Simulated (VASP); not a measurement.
# Ca2P2H9O12 (a cell with a defect) in VASP: a series of runs

One crystal, Ca2P2H9O12 (a cell with a defect), is run at these levels: PBE+D3(BJ); tasks: single point.

Everything below comes from runs of VASP 6.6.1. Logs are shortened: lines on timing, memory, paths and dates and some standing lists are left out, and cuts for length are marked.

## (1) Starting point

The cell holds a defect, 25 atoms: a = 8.363 Å, b = 8.363 Å, c = 5.918 Å, α = 100.71°, β = 100.71°, γ = 134.61°.

## (2) Single point, PBE+D3(BJ)

INCAR reads:

```
SYSTEM = Ca2P2H9O12
ALGO = Fast
EDIFF = 1E-7
ENCUT = 520
GGA = PE
ISIF = 2
ISMEAR = -1
IVDW = 12
LASPH = .True.
LCHARG = .False.
LREAL = Auto
LWAVE = .False.
NBANDS = 74
NELECT = 112.0
NELM = 60
PREC = Accurate
SIGMA = 0.05
```

KPOINTS reads:

```
k-points
0
Gamma
  2 2 2
  0 0 0
```

POSCAR reads:

```
Ca2P2H9O12
1.0
    3.2267570000     -7.7154840000      0.0000000000
    3.2267570000      7.7154840000      0.0000000000
   -2.8497290000      0.0000000000      5.1862720000
Ca H P O
2 9 2 12
Direct
    0.9283649177      0.5580576240      0.7849954650
    0.5591367844      0.9081233159      0.2345808319
    0.6473821000      0.3078959447      0.1414696337
    0.3496065229      0.5627104578      0.7405704907
   -0.0270265767      0.9462111359      0.0642465339
    1.0119308257      0.0435405082      0.5882838386
    0.0325545015      0.8690023510      0.2849059980
    0.8818212167      0.0481081275      0.7494593419
    0.4645186929      0.4403854046      0.4610633611
    0.6312547188      0.4579149775      0.4021385689
    0.5909216320      0.7166298831      0.8468703531
    0.4084117739      0.0658797953      0.7540098167
    0.0666557229      0.3885538695      0.2570246991
    0.6349209942      0.3715804183      1.0161441590
    0.3319671432      0.5636570800      0.4955775555
    0.5262447525      0.1141124740      0.5726078385
    0.1377034058      0.5429404589      0.1094042117
    0.1620093217      0.9661066408      0.6391681732
    0.9573503120      0.1270329916      0.1336412745
    0.3644862308      0.8956777931      0.8791864368
    0.8634252418      0.3370421918      0.3338621653
    0.0183148368      0.8709768344      0.1072832277
    0.8768150194      0.0145489581      0.5844467857
    0.5974655360      0.4664432956      0.5494119861
    0.4528286867      0.5935197956      0.8960193372
```

Potentials or basis: VASP PAW PBE potentials, release 64 (Ca_sv, H, P, O).

Launch:

```
cat potpaw_PBE.64/Ca_sv/POTCAR potpaw_PBE.64/H/POTCAR potpaw_PBE.64/P/POTCAR potpaw_PBE.64/O/POTCAR > POTCAR
mpirun -np 1 vasp_std > vasp.out
```

OUTCAR:

```text
SYSTEM = Ca2P2H9O12
   EDIFF = 1E-7
   ENCUT = 520
   GGA = PE
   ISIF = 2
   ISMEAR = -1
   IVDW = 12
   LASPH = .True.
   LREAL = Auto
   NELECT = 112.0
   NELM = 60
   PREC = Accurate
 IVDW          = 12

 ion  position               nearest neighbor table
   1  0.928  0.558  0.785-  24 2.32  20 2.40  16 2.41  22 2.43  17 2.43
   2  0.559  0.908  0.235-  17 2.32  20 2.34  21 2.35  25 2.41  23 2.47
   3  0.647  0.308  0.141-  14 1.02
   4  0.350  0.563  0.741-  25 0.98
   5  0.973  0.946  0.064-  22 0.98
   6  0.012  0.044  0.588-  23 0.97
   7  0.033  0.869  0.285-  22 1.04
   8  0.882  0.048  0.749-  23 0.95
   9  0.465  0.440  0.461-  24 0.98
  10  0.631  0.458  0.402-  24 0.97
  11  0.591  0.717  0.847-  25 1.02
  12  0.408  0.066  0.754-  18 1.50  16 1.51  20 1.57  14 1.78
  13  0.067  0.389  0.257-  17 1.52  19 1.58  15 1.60  21 1.62
  14  0.635  0.372  0.016-   3 1.02  12 1.78
  15  0.332  0.564  0.496-  13 1.60
  16  0.526  0.114  0.573-  12 1.51   1 2.41
  17  0.138  0.543  0.109-  13 1.52   2 2.32   1 2.43
  18  0.162  0.966  0.639-  12 1.50
  19  0.957  0.127  0.134-  13 1.58
  20  0.364  0.896  0.879-  12 1.57   2 2.34   1 2.40
  21  0.863  0.337  0.334-  13 1.62   2 2.35
  22  0.018  0.871  0.107-   5 0.98   7 1.04   1 2.43
  23  0.877  0.015  0.584-   8 0.95   6 0.97   2 2.47
  24  0.597  0.466  0.549-  10 0.97   9 0.98   1 2.32
  25  0.453  0.594  0.896-   4 0.98  11 1.02   2 2.41

  LATTYP: Found a base centered monoclinic cell.
 ALAT       =     6.4535140000
 B/A-ratio  =     2.3910954559
 C/A-ratio  =     0.9169628128
 COS(beta)  =    -0.4815657397

  Lattice vectors:

 A1 = (   3.2267570000,  -7.7154840000,   0.0000000000)
 A2 = (   3.2267570000,   7.7154840000,   0.0000000000)
 A3 = (  -2.8497290000,   0.0000000000,   5.1862720000)

Analysis of symmetry for initial positions (statically):
=====================================================================
 Subroutine PRICEL returns:
 Original cell was already a primitive cell.

 Routine SETGRP: Setting up the symmetry group for a
 base centered monoclinic supercell.

 Subroutine GETGRP returns: Found  1 space group operations
 (whereof  1 operations were pure point group operations)
 out of a pool of  4 trial point group operations.

The static configuration has the point symmetry C_1 .

Analysis of symmetry for dynamics (positions and initial velocities):
=====================================================================
 Subroutine PRICEL returns:
 Original cell was already a primitive cell.

 Routine SETGRP: Setting up the symmetry group for a
 base centered monoclinic supercell.

 Subroutine GETGRP returns: Found  1 space group operations
 (whereof  1 operations were pure point group operations)
 out of a pool of  4 trial point group operations.

The dynamic configuration has the point symmetry C_1 .

 Subroutine INISYM returns: Found  1 space group operations
 (whereof  1 operations are pure point group operations),
 and found     1 'primitive' translations

----------------------------------------------------------------------------------------

                                     Primitive cell

  volume of cell :     258.2348

  direct lattice vectors                    reciprocal lattice vectors
     3.226757000 -7.715484000  0.000000000     0.154954340 -0.064804748  0.085143601
     3.226757000  7.715484000  0.000000000     0.154954340  0.064804748  0.085143601
    -2.849729000  0.000000000  5.186272000     0.000000000  0.000000000  0.192816728

  length of vectors
     8.363052917  8.363052917  5.917632350     0.188308087  0.188308087  0.192816728

  position of ions in fractional coordinates (direct lattice)
     0.928364918  0.558057624  0.784995465
     0.559136784  0.908123316  0.234580832
     0.647382100  0.307895945  0.141469634
     0.349606523  0.562710458  0.740570491
     0.972973423  0.946211136  0.064246534
     0.011930826  0.043540508  0.588283839
[... 17 lines left out ...]
     0.597465536  0.466443296  0.549411986
     0.452828687  0.593519796  0.896019337

  ion indices of the primitive-cell ions
   primitive index   ion index
                 1           1
                 2           2
                 3           3
                 4           4
                 5           5
                 6           6
[... 17 lines left out ...]
                24          24
                25          25

----------------------------------------------------------------------------------------

 KPOINTS: k-points

Automatic generation of k-mesh.
 Grid dimensions read from file:
 generate k-points for:    2    2    2

 Generating k-lattice:

  Cartesian coordinates                     Fractional coordinates (reciprocal lattice)
     0.077477170 -0.032402374  0.042571801     0.500000000  0.000000000  0.000000000
     0.077477170  0.032402374  0.042571801     0.000000000  0.500000000  0.000000000
     0.000000000  0.000000000  0.096408364     0.000000000  0.000000000  0.500000000

  Length of vectors
     0.094154043  0.094154043  0.096408364

  Shift w.r.t. Gamma in fractional coordinates (k-lattice)
     0.000000000  0.000000000  0.000000000

 Subroutine IBZKPT returns following result:
 ===========================================

 Found      8 irreducible k-points:

 Following reciprocal coordinates:
            Coordinates               Weight
  0.000000  0.000000  0.000000      1.000000
  0.500000  0.000000 -0.000000      1.000000
  0.000000  0.500000 -0.000000      1.000000
  0.500000  0.500000 -0.000000      1.000000
  0.000000  0.000000  0.500000      1.000000
  0.500000  0.000000  0.500000      1.000000
  0.000000  0.500000  0.500000      1.000000
  0.500000  0.500000  0.500000      1.000000
   k-points           NKPTS =      8   k-points in BZ     NKDIM =      8   number of bands    NBANDS=     74
   number of dos      NEDOS =    301   number of ions     NIONS =     25
   total plane-waves  NPLWV = 196608
   dimension x,y,z NGX =    64 NGY =   64 NGZ =   48
   dimension x,y,z NGXF=   128 NGYF=  128 NGZF=   96
   ions per type =               2   9   2  12
   NGX,Y,Z   is equivalent  to a cutoff of  12.72, 12.72, 13.48 a.u.
   NGXF,Y,Z  is equivalent  to a cutoff of  25.44, 25.44, 26.97 a.u.
 SYSTEM =  Ca2P2H9O12
   PREC   = accura    normal or accurate (medium, high low for compatibility)
   ISTART =      0    job   : 0-new  1-cont  2-samecut
   ICHARG =      2    charge: 1-file 2-atom 10-const
   ISPIN  =      1    spin polarized calculation?
   LNONCOLLINEAR =      F non collinear calculations
   LSORBIT =      F    spin-orbit coupling
   LASPH  =      T    aspherical Exc in radial PAW
   ENCUT  =  520.0 eV  38.22 Ry    6.18 a.u.  15.55 15.55 11.00*2*pi/ulx,y,z
   NELM   =     60;   NELMIN=  2; NELMDL= -5     # of ELM steps
   EDIFF  = 0.1E-06   stopping-criterion for ELM
   LREAL  =      T    real-space projection
   EDIFFG = 0.1E-05   stopping-criterion for IOM
   NSW    =      0    number of steps for IOM
   IBRION =     -1    ionic relax: 0-MD 1-quasi-New 2-CG
   NFREE  =      0    steps in history (QN), initial steepest desc. (CG)
   ISIF   =      2    stress and relaxation
   ISYM   =      2    0-nonsym 1-usesym 2-fastsym
   POTIM  = 0.5000    time-step for ionic-motion
   TEBEG  =    0.0;   TEEND  =   0.0 temperature during run
   PSTRESS=    0.0 pullay stress
   NELECT =     112.0000    total number of electrons
   NUPDOWN=      -1.0000    fix difference up-down
   EMIN   =  10.00;   EMAX   =-10.00  energy-range for DOS
   EFERMI =   0.00;   METHOD = LEGACY
   ISMEAR =    -1;   SIGMA  =   0.05  broadening in eV -4-tet -1-fermi 0-gaus
   EFERMI_NEDOS =   21; number of points for ismear=-14 and -15
   IALGO  =     68    algorithm
   IMIX   =      4    mixing-type and parameters
     AMIX     =   0.40;   BMIX     =  1.00
     AMIX_MAG =   1.60;   BMIX_MAG =  1.00
  volume/ion in A,a.u.               =      10.33        69.71
  Fermi-wavevector in a.u.,A,eV,Ry     =   1.239203  2.341755 20.893448  1.535625
  Thomas-Fermi vector in A             =   2.373697
   LORBIT       =      0    0 simple, 1 ext, 2 COOP (PROOUT), +10 PAW based schemes
   GGA     = PE    functional components
   LHFCALC =     F    Hartree Fock is set to
   AEXX    =    0.0000 exact exchange contribution
   IVDW    =    12    specifies the selected vdW correction
   LEPSILON=     F    determine dielectric tensor
   LRPA    =     F    only Hartree local field effects (RPA)
 non-spin polarized calculation
 RMM-DIIS sequential band-by-band and
  energy-cutoff  :      520.00
  volume of cell :      258.23
 maximum number of plane-waves:      6982
 NGX is ok and might be reduce to    64
   NGX = 31   NGY = 31   NGZ = 23

 number of electron     112.0000000 magnetization

 Free energy of the ion-electron system (eV)
  ---------------------------------------------------
  ext. energy  EPLUGINS =         0.00000000
  ---------------------------------------------------
  free energy    TOTEN  =      -144.55957162 eV

  energy without entropy =     -144.55957162  energy(sigma->0) =     -144.55957162

 E-fermi :   1.6777     XC(G=0):  -8.9764

 val. band max:        0.4161016007   @ k =   0.5000   0.0000  -0.0000
 cond. band min:       4.6183593113   @ k =   0.0000   0.0000   0.0000
 fundamental gap:      4.2022577106
 Fermi energy:         1.6777491341

 k-point     1 :       0.0000    0.0000    0.0000
  band No.  band energies     occupation
      1     -38.4714      2.00000
      2     -37.8983      2.00000
      3     -20.3723      2.00000
      4     -20.1704      2.00000
      5     -19.6980      2.00000
      6     -19.6744      2.00000
[... 60 lines left out ...]
     67       7.8969      0.00000
     68       8.1823      0.00000

 k-point     2 :       0.5000    0.0000   -0.0000
  band No.  band energies     occupation
      1     -38.4714      2.00000
      2     -37.8983      2.00000
      3     -20.5228      2.00000
      4     -20.2190      2.00000
      5     -19.8994      2.00000
      6     -19.6009      2.00000
[... 415 lines left out ...]
     67       7.9602      0.00000
     68       8.0941      0.00000

 k-point     8 :       0.5000    0.5000    0.5000
  band No.  band energies     occupation
      1     -38.4714      2.00000
      2     -37.8983      2.00000
      3     -20.3079      2.00000
      4     -20.2115      2.00000
      5     -19.7475      2.00000
      6     -19.6626      2.00000
[... 60 lines left out ...]
     67       7.7207      0.00000
     68       8.1019      0.00000
 [bands above 68 left out]

------------------------ aborting loop because EDIFF is reached ----------------------------------------

 Edisp (eV)   -2.47266

 E8    (eV) :    -0.7914

  FORCE on cell =-STRESS in cart. coord.  units (eV):
  Direction    XX          YY          ZZ          XY          YZ          ZX
  --------------------------------------------------------------------------------------
  -------------------------------------------------------------------------------------
  Total       1.08024     5.94501     5.97411    -2.15929    -4.18894     0.25123
  in kB       6.70218    36.88491    37.06542   -13.39696   -25.98961     1.55871
  external pressure =       26.88 kB  Pullay stress =        0.00 kB

 VOLUME and BASIS-vectors are now :
 -----------------------------------------------------------------------------
  energy-cutoff  :      520.00
  volume of cell :      258.23
      direct lattice vectors                 reciprocal lattice vectors
     3.226757000 -7.715484000  0.000000000     0.154954340 -0.064804748  0.085143601
     3.226757000  7.715484000  0.000000000     0.154954340  0.064804748  0.085143601
    -2.849729000  0.000000000  5.186272000     0.000000000  0.000000000  0.192816728

 POSITION                                       TOTAL-FORCE (eV/Angst)
 -----------------------------------------------------------------------------------
      2.55930     -2.85710      4.07120         0.128737     -0.048950      0.577323
      4.06600      2.69260      1.21660        -0.090255     -0.520763      0.437588
      2.67930     -2.61930      0.73370         1.501966      0.095910      0.000984
      0.83340      1.64420      3.84080        -1.222526      0.895810     -1.567725
      6.00966     -0.20648      0.33320         0.045873      0.369346      0.940824
     -1.49746      0.24388      3.05100         0.129489     -0.676322      0.589085
[... 17 lines left out ...]
      1.86730     -1.01090      2.84940         0.645509      0.362594     -0.974057
      0.82290      1.08550      4.64700         2.057977     -0.711224      1.992845
 -----------------------------------------------------------------------------------
    total drift:                               -0.001609     -0.002754      0.003035

  FREE ENERGIE OF THE ION-ELECTRON SYSTEM (eV)
  ---------------------------------------------------
  free  energy   TOTEN  =      -147.0322270886 eV

  energy  without entropy=     -147.0322270886  energy(sigma->0) =     -147.03222709
```

Wall time 13 min (1 thread of Intel Xeon Platinum 8375C at 2.90GHz (Ice Lake), shared host); peak memory 0.51 GiB.

Results:

```
Free energy                : -147.0322 eV
Largest force              : 3.279 eV/Å
Band gap on the k mesh     : 4.20 eV, indirect (least direct gap 4.24 eV)
Dispersion energy per atom : -0.099 eV
```

Forces on the atoms (eV/Å):
```
Ca   0.129 -0.049  0.577
Ca  -0.090 -0.521  0.438
H    1.502  0.096  0.001
H   -1.223  0.896 -1.568
H    0.046  0.369  0.941
H    0.129 -0.676  0.589
H    1.194  0.678 -1.644
H   -0.321 -0.097  1.598
H   -0.596  1.157  0.819
H    0.474 -0.478 -0.403
H   -1.298 -0.796  1.376
P   -0.237  0.536  1.492
P   -0.509 -1.549  2.620
O   -2.603 -1.486 -1.329
O   -0.544  1.524 -2.647
O    0.289 -1.628  0.044
O    0.188  0.884 -1.838
O   -0.617  0.794 -0.763
O    0.516  2.359 -0.751
O    1.016  0.405 -0.226
O    0.638 -1.171  0.608
O   -0.844 -2.027  1.024
O    0.058  1.130 -1.977
O    0.646  0.363 -0.974
O    2.058 -0.711  1.993
```

Levels at points of the mesh, in eV from the valence-band top:
```tsv
k point	band 54	band 55	band 56	band 57	band 58	band 59
(0.00, 0.00, 0.00)	-0.65	-0.32	-0.04	4.20	5.96	6.23
(0.50, 0.00, 0.00)	-0.70	-0.35	0.00	5.61	6.03	6.09
(0.00, 0.50, 0.00)	-0.71	-0.40	-0.01	5.60	6.05	6.26
(0.50, 0.50, 0.00)	-0.64	-0.29	-0.06	5.04	5.38	6.01
(0.00, 0.00, 0.50)	-0.73	-0.37	-0.03	5.81	6.10	6.23
(0.50, 0.00, 0.50)	-0.79	-0.37	-0.07	5.79	5.94	6.15
(0.00, 0.50, 0.50)	-0.84	-0.33	-0.09	5.59	5.89	6.26
(0.50, 0.50, 0.50)	-0.71	-0.38	-0.03	5.86	6.18	6.33
```

Caveat: the k mesh is coarse (spacing up to 0.61 Å⁻¹), so the values aren't converged; the cell carries a net charge on a neutralising background, which shifts energy and pressure; the cell is charged against a uniform background, so pressure and absolute levels hang on convention. A hybrid or GW would open this gap; PBE tends to underestimate it.

## (3) Single point, PBE+D3(BJ)

INCAR reads:

```
ALGO = Fast
EDIFF = 1E-7
ENCUT = 520
GGA = PE
ISIF = 2
ISMEAR = -1
IVDW = 12
LASPH = T
LCHARG = F
LREAL = Auto
LWAVE = F
NBANDS = 74
NELECT = 112.0
NELM = 80
PREC = Accurate
SIGMA = 0.05
```

KPOINTS reads:

```
k-points
0
Gamma
  2 2 2
```

POSCAR reads:

```
Ca2P2H9O12
1.0
    3.2267570000     -7.7154840000      0.0000000000
    3.2267570000      7.7154840000      0.0000000000
   -2.8497290000      0.0000000000      5.1862720000
Ca H P O
2 9 2 12
Direct
    0.9280537717      0.5474684448      0.8006907466
    0.5495131521      0.9008585765      0.2418114592
    0.7676566683      0.4097659643      0.1500692598
    0.3813179425      0.5283080730      0.7012744414
    0.0202194839      0.9724993409      0.0579221452
    1.0072453419      0.0148254237      0.6417711990
    0.0499421005      0.9005173852      0.2694999414
    0.9065010351      0.0801886482      0.7763572755
    0.4633606037      0.4686486711      0.5228804043
    0.5218668133      0.3902613301      0.3360024310
    0.5737335006      0.7753540341      0.8830234897
    0.4278332842      0.0945554238      0.7879069976
    0.0641407365      0.3804267920      0.2586250779
    0.6346313916      0.3729368563      1.0042280852
    0.3152998909      0.5276391298      0.4688724386
    0.5137501230      0.0835243588      0.5643552826
    0.1227803497      0.5248290092      0.0852635573
    0.1768976362      0.9871902893      0.6326316861
    0.9353610669      0.1174862583      0.1111974073
    0.3533197412      0.9131938852      0.9017459940
    0.8710226394      0.3503812901      0.3496731371
    0.0287817714      0.8715545644      0.0986643200
    0.8791328084     -0.0033393735      0.5797999025
    0.5588042285      0.4381118649      0.5234202911
    0.4798737890      0.6146158220      0.8887694282
```

Potentials or basis: VASP PAW PBE potentials, release 64 (Ca_sv, H, P, O).

Launch:

```
cat potpaw_PBE.64/Ca_sv/POTCAR potpaw_PBE.64/H/POTCAR potpaw_PBE.64/P/POTCAR potpaw_PBE.64/O/POTCAR > POTCAR
mpirun -np 1 vasp_std > vasp.out
```

Run time: 11 min. Hardware: 1 thread of Intel Xeon Platinum 8375C at 2.90GHz (Ice Lake), shared host; peak memory 0.51 GiB.

The run converged. Its results:

| Quantity | Value |
| --- | --- |
| Free energy | -146.8223 eV |
| Largest force | 6.215 eV/Å |
| Band gap on the k mesh | 4.31 eV, indirect (least direct gap 4.32 eV) |
| Dispersion energy per atom | -0.099 eV |

Forces on the atoms (eV/Å):
```
Ca   0.512  0.748 -1.130
Ca  -0.023 -0.048  0.726
H   -0.828  0.554 -0.355
H   -1.326  0.343 -0.721
H   -0.014  0.840  0.105
H    0.905 -2.310 -0.150
H   -0.433  0.030  2.024
H    0.299 -1.123 -3.171
H    0.329 -0.399  0.036
H   -0.341 -0.292  1.420
H    0.474 -0.702  0.511
P   -1.967 -0.474 -5.877
P   -0.059  1.540 -0.678
O    0.966 -1.009  1.787
O    0.945  1.246 -0.839
O   -0.412 -0.155  3.117
O   -1.344 -0.287  0.719
O    0.481  0.099  0.975
O   -0.433  1.156 -1.088
O    0.381 -1.355  0.929
O    1.638 -1.767 -0.393
O    0.470 -1.188 -1.766
O   -1.478  4.351  3.130
O    0.883 -0.220 -1.896
O    0.374  0.421  2.582
```

Levels at points of the mesh, in eV from the valence-band top:
```tsv
k point	band 52	band 53	band 54	band 55	band 56	band 57	band 58	band 59	band 60	band 61
(0.00, 0.00, 0.00)	-0.82	-0.68	-0.56	-0.45	-0.01	4.31	6.04	6.23	6.44	6.53
(0.50, 0.00, 0.00)	-0.89	-0.67	-0.60	-0.46	-0.01	5.73	6.02	6.06	6.34	6.40
(0.00, 0.50, 0.00)	-0.77	-0.70	-0.61	-0.46	0.00	5.60	6.10	6.23	6.33	6.44
(0.50, 0.50, 0.00)	-0.79	-0.66	-0.60	-0.51	-0.03	5.19	5.40	6.07	6.25	6.48
(0.00, 0.00, 0.50)	-0.83	-0.77	-0.62	-0.53	-0.06	5.76	6.17	6.28	6.33	6.42
(0.50, 0.00, 0.50)	-0.85	-0.78	-0.61	-0.53	-0.11	5.88	6.02	6.20	6.37	6.47
(0.00, 0.50, 0.50)	-0.85	-0.77	-0.58	-0.55	-0.08	5.69	5.94	6.36	6.39	6.64
(0.50, 0.50, 0.50)	-0.85	-0.73	-0.66	-0.53	-0.11	5.89	6.15	6.28	6.39	6.52
```

Caveat: the k mesh is coarse (spacing up to 0.61 Å⁻¹), so the values aren't converged; the cell carries a net charge on a neutralising background, which shifts energy and pressure; the cell is charged against a uniform background, so pressure and absolute levels hang on convention.
